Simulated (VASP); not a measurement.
# NaSi15C15 (a cell with a defect) in VASP: settings compared

The runs below take NaSi15C15 (a cell with a defect) through single point, with PBE, LDA.

All numbers are computed with VASP 6.6.1; they aren't measurements. Logs are shortened: lines on timing, memory, paths and dates and some standing lists are left out, and cuts for length are marked.

## Step 1: The cell of the first run

The cell holds a defect, 31 atoms: a = 6.188 Å, b = 6.188 Å, c = 10.129 Å, α = 90.00°, β = 90.00°, γ = 120.00°.

## Step 2: Single point, PBE

INCAR reads:

```
SYSTEM = NaSi15C15
PREC = Accurate
ENCUT = 520
EDIFF = 1E-6
ISMEAR = -1
SIGMA = 0.01
LREAL = Auto
LASPH = .True.
NELM = 120
ALGO = Normal
ISIF = 2
LWAVE = .False.
LCHARG = .False.
GGA = PE
NELECT = 126.0
NBANDS = 84
GGA_COMPAT = .False.
```

KPOINTS reads:

```
Automatic mesh
0
Gamma
  1 1 1
  0.25 0.25 0.25
```

POSCAR reads:

```
NaSi15C15
1.0
    6.1879230256      0.0000000581      0.0000000000
   -3.0939615631      5.3588985078      0.0000000000
    0.0000000000      0.0000000000     10.1287833594
Si Na C
15 1 15
Direct
    0.3446596775      0.1761727219      0.9391061361
    0.0013519698     -0.0027342482      0.7429344781
    0.0030865221      0.0106696763      0.1867591145
    0.3364540647      0.6689245233      0.9372961011
    0.1869213326      0.7844791888      0.4233417007
    0.0074038024      0.5059860623      0.6873207208
   -0.0004039806      0.4932668015      0.1869655915
    0.8345954995      0.1727885551      0.9409434889
    0.6715135725      0.3463533333      0.4326213264
    0.5007496082     -0.0000645381      0.6856538074
    0.5006008862      0.0079229435      0.1847140908
    0.8338604158      0.6611044063      0.9424562028
    0.5992947124      0.7963234996      0.4218307562
    0.5106982101      0.5139452627      0.6868876902
    0.4885749752      0.4949237301      0.1859140962
    0.1279384710      0.2310775836      0.4643457724
    0.3451539095      0.1762342649      0.7473362683
    0.1630875943      0.3339277622      0.2403534516
    0.0024968589      0.0012342828     -0.0062871793
    0.3388830197      0.6707607595      0.7497879419
    0.1634026322      0.8347300894      0.2462786962
   -0.0158908223      0.5100960117      0.5079877608
    0.0038740485      0.5040520281     -0.0000594660
    0.8340153873      0.1692129616      0.7485352012
    0.6652769014      0.3389557075      0.2475368203
    0.5002220574      0.0135639553      0.4999253727
    0.5013449781      0.0033289426     -0.0010444941
    0.8357409106      0.6592363525      0.7556499827
    0.6626801628      0.8357058911      0.2430296367
    0.5493568734      0.5347165764      0.5076033140
    0.5039512204      0.5058402937     -0.0008840778
```

Potentials or basis: VASP PAW PBE potentials, release 64 (Si, Na_pv, C).

Run with:

```sh
> cat potpaw_PBE.64/Si/POTCAR potpaw_PBE.64/Na_pv/POTCAR potpaw_PBE.64/C/POTCAR > POTCAR
> mpirun -np 1 vasp_std > vasp.out
```

OUTCAR:

```text
SYSTEM = NaSi15C15
   PREC = Accurate
   ENCUT = 520
   EDIFF = 1E-6
   ISMEAR = -1
   LREAL = Auto
   LASPH = .True.
   NELM = 120
   ISIF = 2
   GGA = PE
   NELECT = 126.0

 ion  position               nearest neighbor table
   1  0.345  0.176  0.939-  27 1.87  31 1.87  19 1.92  17 1.94   2 2.71  12 3.01  15 3.03  11 3.03
                             8 3.04   4 3.07   3 3.11   4 3.11  10 3.13  14 3.13   8 3.15
   2  0.001  0.997  0.743-  28 1.82  24 1.82  17 1.84  19 2.54  12 2.71   1 2.71   8 2.72  14 3.07
                             6 3.11  10 3.14
   3  0.003  0.011  0.187-  18 1.82  21 1.90  29 1.91  19 1.96   7 3.00  15 3.00   8 3.06  11 3.09
                            11 3.10  12 3.10   1 3.11
   4  0.336  0.669  0.937-  31 1.88  23 1.89  27 1.90  20 1.90  15 3.07   1 3.07   6 3.09  12 3.09
                             8 3.09  14 3.09  11 3.10   8 3.10  12 3.10  10 3.11   7 3.11   1 3.11
   5  0.187  0.784  0.423-  22 1.75  21 1.84  26 1.90  13 2.52   7 2.87  11 2.97   9 2.98   6 3.07

   6  0.007  0.506  0.687-  22 1.82  28 1.87  20 1.89  24 1.91  10 3.05   5 3.07   4 3.09  14 3.09
                            14 3.10   2 3.11  12 3.13   8 3.13  10 3.13   9 3.15
   7  1.000  0.493  0.187-  18 1.81  23 1.90  25 1.90  21 1.93   5 2.87   3 3.00  15 3.02   8 3.03
                            11 3.05   9 3.05  12 3.05   4 3.11  11 3.14
   8  0.835  0.173  0.941-  23 1.87  27 1.88  19 1.90  24 1.95   2 2.72  12 3.02   7 3.03   1 3.04
                            11 3.05   3 3.06   4 3.09   4 3.10   6 3.13  10 3.14   1 3.15
   9  0.672  0.346  0.433-  30 1.84  22 1.84  25 1.88  26 1.91   5 2.98  13 3.03   7 3.05  15 3.07
                            11 3.10  14 3.12   6 3.15
  10  0.501  1.000  0.686-  20 1.88  26 1.88  17 1.89  24 1.90  14 3.04   6 3.05   4 3.11   1 3.13
                             6 3.13   2 3.14  13 3.14   8 3.14
  11  0.501  0.008  0.185-  27 1.88  25 1.88  29 1.89  21 1.91  13 2.94   5 2.97   1 3.03   7 3.05
                             8 3.05  15 3.05   3 3.09   4 3.10   9 3.10   3 3.10  15 3.14   7 3.14
  12  0.834  0.661  0.942-  23 1.85  31 1.86  28 1.89  19 1.90   2 2.71   1 3.01   8 3.02   7 3.05
                            15 3.08   4 3.09   4 3.10   3 3.10  14 3.12   6 3.13
  13  0.599  0.796  0.422-  30 1.72  29 1.84  26 1.91   5 2.52  15 2.89  11 2.94   9 3.03  14 3.10
                            10 3.14
  14  0.511  0.514  0.687-  30 1.83  20 1.87  28 1.88  17 1.91  10 3.04   2 3.07   6 3.09   4 3.09
                             6 3.10  13 3.10  12 3.12   9 3.12   1 3.13
  15  0.489  0.495  0.186-  18 1.83  25 1.89  31 1.89  29 1.92  13 2.89   3 3.00   7 3.02   1 3.03
                            11 3.05   4 3.07   9 3.07  12 3.08  11 3.14
  16  0.128  0.231  0.464-  18 2.34  22 2.35  30 2.37
  17  0.345  0.176  0.747-   2 1.84  10 1.89  14 1.91   1 1.94
  18  0.163  0.334  0.240-   7 1.81   3 1.82  15 1.83  16 2.34
  19  0.002  0.001  0.994-  12 1.90   8 1.90   1 1.92   3 1.96   2 2.54
  20  0.339  0.671  0.750-  14 1.87  10 1.88   6 1.89   4 1.90
  21  0.163  0.835  0.246-   5 1.84   3 1.90  11 1.91   7 1.93
  22  0.984  0.510  0.508-   5 1.75   6 1.82   9 1.84  16 2.35
  23  0.004  0.504  1.000-  12 1.85   8 1.87   4 1.89   7 1.90
  24  0.834  0.169  0.749-   2 1.82  10 1.90   6 1.91   8 1.95
  25  0.665  0.339  0.248-   9 1.88  11 1.88  15 1.89   7 1.90
  26  0.500  0.014  0.500-  10 1.88   5 1.90  13 1.91   9 1.91
  27  0.501  0.003  0.999-   1 1.87   8 1.88  11 1.88   4 1.90
[... 201 lines left out ...]
  volume/ion in A,a.u.               =      10.83        73.12
  Fermi-wavevector in a.u.,A,eV,Ry     =   1.180699  2.231197 18.967196  1.394050
  Thomas-Fermi vector in A             =   2.316986
   LORBIT       =      0    0 simple, 1 ext, 2 COOP (PROOUT), +10 PAW based schemes
   GGA     = PE    functional components
   LHFCALC =     F    Hartree Fock is set to
   AEXX    =    0.0000 exact exchange contribution
   IVDW    =     0    specifies the selected vdW correction
   LEPSILON=     F    determine dielectric tensor
   LRPA    =     F    only Hartree local field effects (RPA)
 non-spin polarized calculation
  energy-cutoff  :      520.00
  volume of cell :      335.88
 maximum number of plane-waves:      9024
 NGX is ok and might be reduce to    48
   NGX = 23   NGY = 23   NGZ = 37

 number of electron     126.0000001 magnetization

 Free energy of the ion-electron system (eV)
  ---------------------------------------------------
  ext. energy  EPLUGINS =         0.00000000
  ---------------------------------------------------
  free energy    TOTEN  =      -234.20625936 eV

  energy without entropy =     -234.20625936  energy(sigma->0) =     -234.20625936

 E-fermi :   8.2812     XC(G=0): -11.0518

 val. band max:        8.0172245525   @ k =   0.2500   0.2500   0.2500
 cond. band min:       8.8501337147   @ k =  -0.2500   0.5000   0.2500
 fundamental gap:      0.8329091622
 Fermi energy:         8.2811758487

 k-point     1 :       0.2500    0.2500    0.2500
  band No.  band energies     occupation
      1     -15.0648      2.00000
      2     -15.0456      2.00000
      3     -15.0105      2.00000
      4      -7.1581      2.00000
      5      -6.4710      2.00000
      6      -6.2013      2.00000
[... 457 lines left out ...]
     74      12.6252      0.00000
     75      12.8248      0.00000
 [bands above 75 left out]

------------------------ aborting loop because EDIFF is reached ----------------------------------------

  FORCE on cell =-STRESS in cart. coord.  units (eV):
  Direction    XX          YY          ZZ          XY          YZ          ZX
  --------------------------------------------------------------------------------------
  -------------------------------------------------------------------------------------
  Total       -1.3267920    -10.8119958      7.4451955     -1.5212828      2.1064690      1.2620558
  in kB       -6.3290091    -51.5749399     35.5147671     -7.2567609     10.0481924      6.0202069
  external PRESSURE =      -7.4630606 kB  Pullay stress =       0.0000000 kB

 VOLUME and BASIS-vectors are now :
 -----------------------------------------------------------------------------
  energy-cutoff  :      520.00
  volume of cell :      335.88
      direct lattice vectors                 reciprocal lattice vectors
     6.187923026  0.000000058  0.000000000     0.161605112  0.093302757  0.000000000
    -3.093961563  5.358898508  0.000000000    -0.000000002  0.186605511  0.000000000
     0.000000000  0.000000000 10.128783359     0.000000000  0.000000000  0.098728541

 POSITION                                       TOTAL-FORCE (eV/Angst)
 -----------------------------------------------------------------------------------
      1.58766      0.94409      9.51200        -0.151072     -0.006899      0.080953
     -3.07714      5.34425      7.52502         0.279027     -0.086372     -0.001282
     -0.01391      0.05718      1.89164        -0.075119      0.029446      0.070297
      0.01233      3.58470      9.49367        -0.115103      0.089047     -0.034153
     -1.27049      4.20394      4.28794         0.122681     -0.120287      0.302973
     -1.51969      2.71153      6.96172         0.077059     -0.014472      0.001020
[... 23 lines left out ...]
      1.74499      2.86549      5.14140         0.055169     -0.319444      0.107875
      1.55336      2.71075     10.11983         0.033042     -0.041097      0.040087
 -----------------------------------------------------------------------------------
    total drift:                               -0.000603     -0.011568      0.014339

  FREE ENERGIE OF THE ION-ELECTRON SYSTEM (eV)
  ---------------------------------------------------
  free  energy   TOTEN  =      -234.2062593554 eV

  energy  without entropy=     -234.2062593554  energy(sigma->0) =     -234.20625936
```

OSZICAR:

```text
N       E                     dE             d eps       ncg     rms          rms(c)
DAV:   1     0.523434767987E+03    0.52343E+03   -0.57213E+04  1008   0.139E+03
DAV:   2    -0.195970627845E+03   -0.71941E+03   -0.67135E+03  1208   0.273E+02
DAV:   3    -0.260182204275E+03   -0.64212E+02   -0.63356E+02  1220   0.861E+01
DAV:   4    -0.262665567554E+03   -0.24834E+01   -0.24699E+01  1264   0.176E+01
DAV:   5    -0.262766773452E+03   -0.10121E+00   -0.10111E+00  1384   0.359E+00    0.342E+01
DAV:   6    -0.234813984602E+03    0.27953E+02   -0.92876E+01  1144   0.239E+01    0.152E+01
DAV:   7    -0.234371115310E+03    0.44287E+00   -0.90891E+00  1344   0.917E+00    0.689E+00
DAV:   8    -0.234230126383E+03    0.14099E+00   -0.88277E-01  1224   0.291E+00    0.265E+00
DAV:   9    -0.234202850887E+03    0.27275E-01   -0.13109E-01  1208   0.137E+00    0.637E-01
DAV:  10    -0.234205599962E+03   -0.27491E-02   -0.32624E-02  1248   0.564E-01    0.287E-01
DAV:  11    -0.234205960841E+03   -0.36088E-03   -0.27780E-03  1248   0.207E-01    0.150E-01
DAV:  12    -0.234206237861E+03   -0.27702E-03   -0.84785E-04  1176   0.101E-01    0.490E-02
DAV:  13    -0.234206254881E+03   -0.17020E-04   -0.11232E-04  1368   0.385E-02    0.188E-02
DAV:  14    -0.234206257978E+03   -0.30970E-05   -0.22484E-05  1192   0.160E-02    0.668E-03
DAV:  15    -0.234206259128E+03   -0.11496E-05   -0.28261E-06   856   0.633E-03    0.274E-03
DAV:  16    -0.234206259355E+03   -0.22737E-06   -0.74244E-07   712   0.335E-03
   1 F= -.23420626E+03 E0= -.23420626E+03  d E =-.831975E-12
```

It took 6.1 min on 1 thread of Intel Xeon 8481C, shared host; peak memory 0.48 GiB.

What came out:

```
Free energy   : -234.2063 eV
Largest force : 0.599 eV/Å
```

Forces in eV/Å, atoms in the order of the input:
```
Si  -0.151 -0.007  0.081
Si   0.279 -0.086 -0.001
Si  -0.075  0.029  0.070
Si  -0.115  0.089 -0.034
Si   0.123 -0.120  0.303
Si   0.077 -0.014  0.001
Si  -0.158  0.147 -0.105
Si  -0.142  0.063 -0.069
Si   0.159 -0.144  0.027
Si   0.085 -0.048 -0.065
Si  -0.135  0.074  0.017
Si  -0.143  0.100 -0.062
Si  -0.135  0.294 -0.058
Si   0.046 -0.050  0.022
Si  -0.014 -0.023  0.022
Na  -0.008 -0.048  0.014
C   -0.187 -0.046 -0.039
C    0.273 -0.301  0.022
C    0.119 -0.045  0.008
C   -0.171  0.050  0.040
C    0.116 -0.136 -0.128
C   -0.118  0.523 -0.267
C    0.096 -0.016 -0.015
C   -0.249  0.254 -0.025
C    0.111 -0.105 -0.072
C    0.079 -0.027 -0.123
C    0.106 -0.082  0.006
C   -0.147  0.083  0.140
C    0.191 -0.049  0.143
C    0.055 -0.319  0.108
C    0.033 -0.041  0.040
```

Levels at points of the mesh, in eV from the Fermi level:
```
           k point  band 59  band 60  band 61  band 62  band 63  band 64  band 65  band 66  band 67  band 68
(0.25, 0.25, 0.25)    -2.16    -1.89    -1.68    -0.85    -0.26     0.58     1.66     2.57     2.94     3.23
```

Caveat: the k points lie up to 0.59 Å⁻¹ apart; the cell carries a net charge on a neutralising background, which shifts energy and pressure; the cell is charged against a uniform background, so pressure and absolute levels hang on convention.

(Continued in part 2 of 2.)
